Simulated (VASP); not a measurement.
CdSnAs2 under changes of volume

One of the cells (28.999 Å³/atom); the others are scaled copies at fixed shape and fractional positions:

```
Sn Cd As
1.0
    -3.09340    3.09340    6.06104
     3.09340   -3.09340    6.06104
     3.09340    3.09340   -6.06104
Sn Cd As
2 2 4
Direct
  0.50000 0.50000 0.00000
  0.25000 0.75000 0.50000
  0.75000 0.25000 0.50000
  0.00000 0.00000 0.00000
  0.87500 0.37964 0.00464
  0.12964 0.12500 0.50464
  0.37500 0.87036 0.99536
  0.62036 0.62500 0.49536
```


```yaml
Program: VASP 6.6.1
Functional: PBEsol
Potentials_or_basis: VASP PAW PBE potentials, release 64 (Sn_d, Cd, As)
Cutoff: 520 eV
k_mesh: 6 × 6 × 6
Occupations: fermi-dirac, width 0.05 eV
Spin: no spin polarisation
```

```tsv
volume (Å³/atom)	energy over the lowest point (meV/atom)	pressure (GPa)	largest force (eV/Å)
26.725	12.23	3.1	0.246
27.294	3.79	1.7	0.209
27.862	0.00	0.4	0.174
28.999	?	?	?
29.568	11.77	-2.5	0.084
30.137	22.05	-3.3	0.057
```

Task: What does the run at 28.999 Å³/atom give?

Result: Energy over the lowest point 4.42 meV/atom; pressure -1.6 GPa; largest force 0.112 eV/Å.

Worked out: A Birch-Murnaghan fit of order 3 (a polynomial in V^(-2/3)) to the other rows has its minimum at 28.09 Å³/atom with B0 = V·E''(V) = 55 GPa and B' = 4.7 at fixed shape and positions, which overstates the stiffness. It gives 4.42 meV/atom at 28.999 Å³/atom, against the run's 4.42, and -dE/dV = -1.6 GPa, against -1.6.

Energies are extrapolated to zero smearing.

Caveats: the PAW data sets were made with another functional, which shifts forces and pressure a little.

Time and hardware: 6 timed runs behind this (PBEsol equation of state; inputs of 8 atoms) needed 2.6 to 3.1 min of wall time each (median 2.8 min), on 2 MPI ranks of AMD EPYC 9R45 (Zen 5). Launch command: `mpirun -np 2 vasp_std > vasp.out`. The hosts were shared with other jobs.
